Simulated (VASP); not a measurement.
# TeRh (P6_3/mmc) in VASP: single point with r2SCAN

Aim: the single point of TeRh with r2SCAN.

Everything below comes from runs of VASP 6.6.1. Logs are shortened: lines on timing, memory, paths and dates and some standing lists are left out, and cuts for length are marked.

## (1) The cell of the first run

It takes space group P6_3/mmc (No. 194, hexagonal). The conventional cell has a = 3.990 Å, b = 3.990 Å, c = 5.660 Å, α = 90.00°, β = 90.00°, γ = 120.00°. Te (site symmetry -6m2) has 6 Rh at 2.70 Å and 6 Te at 3.65 Å within 3.7 Å. Rh (site symmetry -3m) has 6 Te at 2.70 Å and 2 Rh at 2.83 Å within 3.6 Å.

## (2) Single point, r2SCAN

File POSCAR:

```
TeRh
1.0
    3.9899994106      0.0000000000      0.0000000000
   -1.9949997053      3.4554408507      0.0000000000
    0.0000000000      0.0000000000      5.6600000000
Te Rh
2 2
Direct
    0.3333333333      0.6666666667      0.2500000000
    0.6666666667      0.3333333333      0.7500000000
    0.0000000000      0.0000000000      0.0000000000
    0.0000000000      0.0000000000      0.5000000000
```

File INCAR.step1:

```
SYSTEM = TeRh
PREC = Accurate
ENCUT = 520
ISMEAR = 0
SIGMA = 0.15
LREAL = .FALSE.
LASPH = .TRUE.
NELM = 100
NBANDS = 29
GGA = PE
ALGO = Normal
EDIFF = 1E-4
LWAVE = .TRUE.
LCHARG = .FALSE.
```

File INCAR.step2:

```
SYSTEM = TeRh
PREC = Accurate
ENCUT = 520
EDIFF = 1E-7
ISMEAR = 0
SIGMA = 0.15
LREAL = .FALSE.
LASPH = .TRUE.
NELM = 100
ALGO = Normal
ISIF = 2
LWAVE = .FALSE.
LCHARG = .FALSE.
METAGGA = R2SCAN
LMIXTAU = .TRUE.
NBANDS = 29
ISTART = 1
```

File KPOINTS:

```
regular mesh
0
G
  12 12 8
  0 0 0
```

Potentials or basis: VASP PAW PBE potentials, release 64 (Te, Rh_pv).

Started as:

```console
cat potpaw_PBE.64/Te/POTCAR potpaw_PBE.64/Rh_pv/POTCAR > POTCAR
cp INCAR.step1 INCAR
mpirun -np 1 vasp_std > vasp.out
cp INCAR.step2 INCAR
mpirun -np 1 vasp_std > vasp.out
```

OUTCAR:

```text
SYSTEM = TeRh
   PREC = Accurate
   ENCUT = 520
   EDIFF = 1E-7
   ISMEAR = 0
   LREAL = .FALSE.
   LASPH = .TRUE.
   NELM = 100
   ISIF = 2
   METAGGA = R2SCAN
   ISTART = 1

 ion  position               nearest neighbor table
   1  0.333  0.667  0.250-   3 2.70   4 2.70   3 2.70   4 2.70   3 2.70   4 2.70   2 3.65   2 3.65
                             2 3.65   2 3.65   2 3.65   2 3.65
   2  0.667  0.333  0.750-   3 2.70   4 2.70   3 2.70   4 2.70   3 2.70   4 2.70   1 3.65   1 3.65
                             1 3.65   1 3.65   1 3.65   1 3.65
   3  0.000  0.000  0.000-   1 2.70   2 2.70   2 2.70   1 2.70   2 2.70   1 2.70   4 2.83   4 2.83

   4  0.000  0.000  0.500-   1 2.70   2 2.70   2 2.70   1 2.70   2 2.70   1 2.70   3 2.83   3 2.83

  LATTYP: Found a hexagonal cell.
 ALAT       =     3.9899994106
 C/A-ratio  =     1.4185465755

  Lattice vectors:

 A1 = (   3.9899994106,   0.0000000000,   0.0000000000)
 A2 = (  -1.9949997053,   3.4554408507,   0.0000000000)
 A3 = (   0.0000000000,   0.0000000000,   5.6600000000)

Analysis of symmetry for initial positions (statically):
=====================================================================
 Subroutine PRICEL returns:
 Original cell was already a primitive cell.

 Routine SETGRP: Setting up the symmetry group for a
 hexagonal supercell.

 Subroutine GETGRP returns: Found 24 space group operations
 (whereof 12 operations were pure point group operations)
 out of a pool of 24 trial point group operations.

The static configuration has the point symmetry D_3d.
 The point group associated with its full space group is D_6h.

Analysis of symmetry for dynamics (positions and initial velocities):
=====================================================================
 Subroutine PRICEL returns:
 Original cell was already a primitive cell.

 Routine SETGRP: Setting up the symmetry group for a
 hexagonal supercell.

 Subroutine GETGRP returns: Found 24 space group operations
 (whereof 12 operations were pure point group operations)
 out of a pool of 24 trial point group operations.

The dynamic configuration has the point symmetry D_3d.
 The point group associated with its full space group is D_6h.

 Subroutine INISYM returns: Found 24 space group operations
 (whereof 12 operations are pure point group operations),
 and found     1 'primitive' translations

----------------------------------------------------------------------------------------

                                     Primitive cell

  volume of cell :      78.0356

  direct lattice vectors                    reciprocal lattice vectors
     3.989999411  0.000000000  0.000000000     0.250626603  0.144699337  0.000000000
    -1.994999705  3.455440851  0.000000000     0.000000000  0.289398674  0.000000000
     0.000000000  0.000000000  5.660000000     0.000000000  0.000000000  0.176678445

  length of vectors
     3.989999411  3.989999411  5.660000000     0.289398674  0.289398674  0.176678445

  position of ions in fractional coordinates (direct lattice)
     0.333333333  0.666666667  0.250000000
     0.666666667  0.333333333  0.750000000
     0.000000000  0.000000000  0.000000000
     0.000000000  0.000000000  0.500000000

  ion indices of the primitive-cell ions
   primitive index   ion index
                 1           1
                 2           2
                 3           3
                 4           4

----------------------------------------------------------------------------------------

 KPOINTS: regular mesh

Automatic generation of k-mesh.
 Grid dimensions read from file:
 generate k-points for:   12   12    8

 Generating k-lattice:

  Cartesian coordinates                     Fractional coordinates (reciprocal lattice)
     0.020885550  0.012058278  0.000000000     0.083333333  0.000000000  0.000000000
     0.000000000  0.024116556  0.000000000     0.000000000  0.083333333  0.000000000
     0.000000000  0.000000000  0.022084806     0.000000000  0.000000000  0.125000000

  Length of vectors
     0.024116556  0.024116556  0.022084806

  Shift w.r.t. Gamma in fractional coordinates (k-lattice)
     0.000000000  0.000000000  0.000000000

 Subroutine IBZKPT returns following result:
 ===========================================

 Found     95 irreducible k-points:

 Following reciprocal coordinates:
            Coordinates               Weight
  0.000000  0.000000  0.000000      1.000000
  0.083333  0.000000  0.000000      6.000000
  0.166667  0.000000  0.000000      6.000000
  0.250000  0.000000  0.000000      6.000000
  0.333333 -0.000000  0.000000      6.000000
  0.416667  0.000000  0.000000      6.000000
[... 16 lines left out ...]
  0.250000  0.000000  0.125000     12.000000
  0.333333 -0.000000  0.125000     12.000000
 [... further k-points ...]
   k-points           NKPTS =     95   k-points in BZ     NKDIM =     95   number of bands    NBANDS=     29
   number of dos      NEDOS =    301   number of ions     NIONS =      4
   total plane-waves  NPLWV =  37800
   dimension x,y,z NGX =    30 NGY =   30 NGZ =   42
   dimension x,y,z NGXF=    60 NGYF=   60 NGZF=   84
   ions per type =               2   2
   NGX,Y,Z   is equivalent  to a cutoff of  12.50, 12.50, 12.34 a.u.
   NGXF,Y,Z  is equivalent  to a cutoff of  25.00, 25.00, 24.67 a.u.
 SYSTEM =  TeRh
   PREC   = accura    normal or accurate (medium, high low for compatibility)
   ISTART =      1    job   : 0-new  1-cont  2-samecut
   ICHARG =      0    charge: 1-file 2-atom 10-const
   ISPIN  =      1    spin polarized calculation?
   LNONCOLLINEAR =      F non collinear calculations
   LSORBIT =      F    spin-orbit coupling
   LASPH  =      T    aspherical Exc in radial PAW
   ENCUT  =  520.0 eV  38.22 Ry    6.18 a.u.   7.42  7.42 10.52*2*pi/ulx,y,z
   NELM   =    100;   NELMIN=  2; NELMDL=  0     # of ELM steps
   EDIFF  = 0.1E-06   stopping-criterion for ELM
   LREAL  =      F    real-space projection
   EDIFFG = 0.1E-05   stopping-criterion for IOM
   NSW    =      0    number of steps for IOM
   IBRION =     -1    ionic relax: 0-MD 1-quasi-New 2-CG
   NFREE  =      0    steps in history (QN), initial steepest desc. (CG)
   ISIF   =      2    stress and relaxation
   ISYM   =      2    0-nonsym 1-usesym 2-fastsym
   POTIM  = 0.5000    time-step for ionic-motion
   TEBEG  =    0.0;   TEEND  =   0.0 temperature during run
   PSTRESS=    0.0 pullay stress
   NELECT =      42.0000    total number of electrons
   NUPDOWN=      -1.0000    fix difference up-down
   EMIN   =  10.00;   EMAX   =-10.00  energy-range for DOS
   EFERMI =   0.00;   METHOD = LEGACY
   ISMEAR =     0;   SIGMA  =   0.15  broadening in eV -4-tet -1-fermi 0-gaus
   EFERMI_NEDOS =   21; number of points for ismear=-14 and -15
   IALGO  =     38    algorithm
   IMIX   =      4    mixing-type and parameters
     AMIX     =   0.40;   BMIX     =  1.00
     AMIX_MAG =   1.60;   BMIX_MAG =  1.00
  volume/ion in A,a.u.               =      19.51       131.65
  Fermi-wavevector in a.u.,A,eV,Ry     =   1.331661  2.516474 24.127498  1.773321
  Thomas-Fermi vector in A             =   2.460655
   LORBIT       =      0    0 simple, 1 ext, 2 COOP (PROOUT), +10 PAW based schemes
   METAGGA = R2SCAN    functional components
   LHFCALC =     F    Hartree Fock is set to
   AEXX    =    0.0000 exact exchange contribution
   IVDW    =     0    specifies the selected vdW correction
   LEPSILON=     F    determine dielectric tensor
   LRPA    =     F    only Hartree local field effects (RPA)
 non-spin polarized calculation
 Gauss-broadening in eV      SIGMA  =   0.15
  energy-cutoff  :      520.00
  volume of cell :       78.04
 maximum number of plane-waves:      2124
 NGX is ok and might be reduce to    30
   NGX = 15   NGY = 15   NGZ = 21

 number of electron      42.0000023 magnetization

 Free energy of the ion-electron system (eV)
  ---------------------------------------------------
  ext. energy  EPLUGINS =         0.00000000
  ---------------------------------------------------
  free energy    TOTEN  =      -100.48697600 eV

  energy without entropy =     -100.45788909  energy(sigma->0) =     -100.47243255

 E-fermi :  10.5470     XC(G=0): -12.4077

 val. band max:       10.5288052708   @ k =   0.1667   0.1667   0.3750
 cond. band min:      10.5470938396   @ k =   0.1667   0.0000   0.2500
 fundamental gap:      0.0182885688
 Fermi energy:        10.5469501338

 k-point     1 :       0.0000    0.0000    0.0000
  band No.  band energies     occupation
      1     -37.4407      2.00000
      2     -37.2612      2.00000
      3     -37.2612      2.00000
      4     -37.2339      2.00000
      5     -37.2339      2.00000
      6     -37.1797      2.00000
[... 21 lines left out ...]
     28      16.2700      0.00000
     29      19.8398      0.00000

 k-point     2 :       0.0833    0.0000    0.0000
  band No.  band energies     occupation
      1     -37.4405      2.00000
      2     -37.2619      2.00000
      3     -37.2614      2.00000
      4     -37.2344      2.00000
      5     -37.2340      2.00000
      6     -37.1796      2.00000
[... 21 lines left out ...]
     28      16.7136      0.00000
     29      18.9104      0.00000

 k-point     3 :       0.1667    0.0000    0.0000
  band No.  band energies     occupation
      1     -37.4400      2.00000
      2     -37.2639      2.00000
      3     -37.2619      2.00000
      4     -37.2358      2.00000
      5     -37.2342      2.00000
      6     -37.1794      2.00000
[... 21 lines left out ...]
     28      17.5720      0.00000
     29      17.7229      0.00000

 k-point     4 :       0.2500    0.0000    0.0000
  band No.  band energies     occupation
      1     -37.4394      2.00000
      2     -37.2665      2.00000
      3     -37.2626      2.00000
      4     -37.2378      2.00000
      5     -37.2345      2.00000
      6     -37.1791      2.00000
[... 597 lines left out ...]
     28      17.7441      0.00000
     29      18.1033      0.00000

 k-point    23 :       0.2500    0.0000    0.1250
  band No.  band energies     occupation
      1     -37.4296      2.00000
      2     -37.2654      2.00000
      3     -37.2615      2.00000
      4     -37.2389      2.00000
      5     -37.2356      2.00000
      6     -37.1891      2.00000
[... 21 lines left out ...]
     28      17.6614      0.00000
     29      18.1568      0.00000

 k-point    24 :       0.3333   -0.0000    0.1250
  band No.  band energies     occupation
      1     -37.4290      2.00000
      2     -37.2680      2.00000
      3     -37.2622      2.00000
      4     -37.2409      2.00000
      5     -37.2360      2.00000
      6     -37.1888      2.00000
[... 21 lines left out ...]
     28      17.5289      0.00000
     29      18.8731      0.00000

 [... further k-points ...]

------------------------ aborting loop because EDIFF is reached ----------------------------------------

  FORCE on cell =-STRESS in cart. coord.  units (eV):
  Direction    XX          YY          ZZ          XY          YZ          ZX
  --------------------------------------------------------------------------------------
  -------------------------------------------------------------------------------------
  Total        1.6797495      1.6797495      1.7907979      0.0000000      0.0000000      0.0000000
  in kB       34.4875528     34.4875528     36.7675289      0.0000000      0.0000000      0.0000000
  external PRESSURE =      35.2475449 kB  Pullay stress =       0.0000000 kB

 VOLUME and BASIS-vectors are now :
 -----------------------------------------------------------------------------
  energy-cutoff  :      520.00
  volume of cell :       78.04
      direct lattice vectors                 reciprocal lattice vectors
     3.989999411  0.000000000  0.000000000     0.250626603  0.144699337  0.000000000
    -1.994999705  3.455440851  0.000000000     0.000000000  0.289398674  0.000000000
     0.000000000  0.000000000  5.660000000     0.000000000  0.000000000  0.176678445

 POSITION                                       TOTAL-FORCE (eV/Angst)
 -----------------------------------------------------------------------------------
     -0.00000      2.30363      1.41500        -0.000000      0.000000      0.000000
      1.99500      1.15181      4.24500         0.000000     -0.000000      0.000000
      0.00000      0.00000      0.00000         0.000000      0.000000      0.000000
      0.00000      0.00000      2.83000         0.000000      0.000000      0.000000
 -----------------------------------------------------------------------------------
    total drift:                                0.000000     -0.000000      0.000000

  FREE ENERGIE OF THE ION-ELECTRON SYSTEM (eV)
  ---------------------------------------------------
  free  energy   TOTEN  =      -100.4869760031 eV

  energy  without entropy=     -100.4578890934  energy(sigma->0) =     -100.47243255
```

Run time: 12 min. Hardware: 1 thread of Intel Xeon 8259CL, shared host; peak memory 0.33 GiB.

Results:

```
Free energy            : -100.4870 eV
Pressure               : 3.5 GPa
Band gap on the k mesh : zero (bands 21 and 22 overlap by 2.99 eV)
```

Levels at points of the mesh, in eV from the Fermi level:
| k point | band 17 | band 18 | band 19 | band 20 | band 21 | band 22 | band 23 | band 24 | band 25 | band 26 |
| --- | --- | --- | --- | --- | --- | --- | --- | --- | --- | --- |
| (0.00, 0.00, 0.00) | -1.48 | -1.48 | -1.16 | -1.16 | 0.32 | 0.83 | 2.85 | 3.15 | 3.15 | 5.25 |
| (0.50, 0.00, 0.00) | -2.45 | -2.17 | -1.81 | -1.46 | -1.46 | -0.25 | 2.01 | 3.37 | 4.51 | 5.10 |
| (0.00, 0.00, 0.50) | -2.73 | -2.73 | -1.41 | -1.41 | 1.72 | 1.72 | 1.72 | 1.72 | 5.34 | 5.34 |
| (0.50, 0.00, 0.50) | -2.20 | -2.20 | -2.03 | -2.03 | 0.23 | 0.23 | 1.60 | 1.60 | 3.88 | 3.88 |

Caveat: the cell stands under pressure; the PAW data sets were made with another functional, which shifts forces and pressure a little; spin-orbit coupling is left out, which moves the levels of the heavy elements.
